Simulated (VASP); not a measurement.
## K3Pt2Cl8 (a cell with a defect): single point with PBE

K3Pt2Cl8 (a cell with a defect):

```xyz
13
Lattice="7.0146 0.0000 0.0000 0.0000 7.0146 0.0000 0.0000 0.0000 8.2931" Properties=species:S:1:pos:R:3 pbc="T T T"
K    -0.0623    3.0853    2.0769
K     4.0819    0.2665    1.8928
K     3.2063   -0.7149    6.3409
Pt    0.3359   -0.6029    0.0425
Pt    0.0174   -0.3983    4.0781
Cl    2.0565    5.0684    0.2630
Cl    1.8407    1.0678    0.5913
Cl    6.1346    4.7420   -0.6664
Cl    5.6564    0.9249   -0.5839
Cl    1.2189    4.9194    4.8555
Cl    1.9092    1.2167    4.0146
Cl    5.2163    5.2565    4.1419
Cl    5.5714    1.5110    4.0575
```

| Property | Result |
| --- | --- |
| Program | VASP 6.6.1 |
| Task | single point |
| Functional | PBE |
| Potentials or basis | VASP PAW PBE potentials, release 64 (K_sv, Pt, Cl) |
| Cutoff | 520 eV |
| k mesh | 1 × 1 × 1 |
| Occupations | fermi-dirac, width 0.05 eV |
| Spin | no spin polarisation |
| Dipole correction | no |
| Charge | -1 |
| Further INCAR settings | ALGO = Normal; EDIFF = 1e-06; NBANDS = 64; NELECT = 104.0 |

The largest force is 2.504 eV/Å. The band gap on the k mesh is 2.20 eV, direct.

Forces in eV/Å, atoms in the order of the input:
```
K    0.346  0.330 -0.169
K    0.377 -0.636  0.467
K    0.656  0.630 -0.434
Pt  -0.139  2.160 -0.276
Pt  -0.329  2.457  0.357
Cl   1.115 -1.683  1.085
Cl  -0.785  0.988 -0.435
Cl  -1.304 -1.437 -0.189
Cl   0.098 -0.070  0.367
Cl   0.597 -1.168 -0.420
Cl  -0.654 -1.031  0.236
Cl  -0.353 -0.177 -0.366
Cl   0.375 -0.362 -0.223
```

Levels at points of the mesh, in eV from the valence-band top:
```csv
k point,band 49,band 50,band 51,band 52,band 53,band 54,band 55,band 56
"(0.00, 0.00, 0.00)",-0.35,-0.29,-0.10,0.00,2.20,2.68,3.39,4.36
```

Wall time 36 s on 1 thread of Intel(R) Xeon(R) Platinum 8488C (Sapphire Rapids), with other jobs on the host, peak memory 0.43 GiB.

Caveat: the cell carries a net charge on a neutralising background, which shifts energy and pressure; the cell is charged against a uniform background, so pressure and absolute levels hang on convention; spin-orbit coupling is left out, which moves the levels of the heavy elements. Expect the measured gap to be larger: semilocal functionals such as PBE lack the derivative discontinuity.
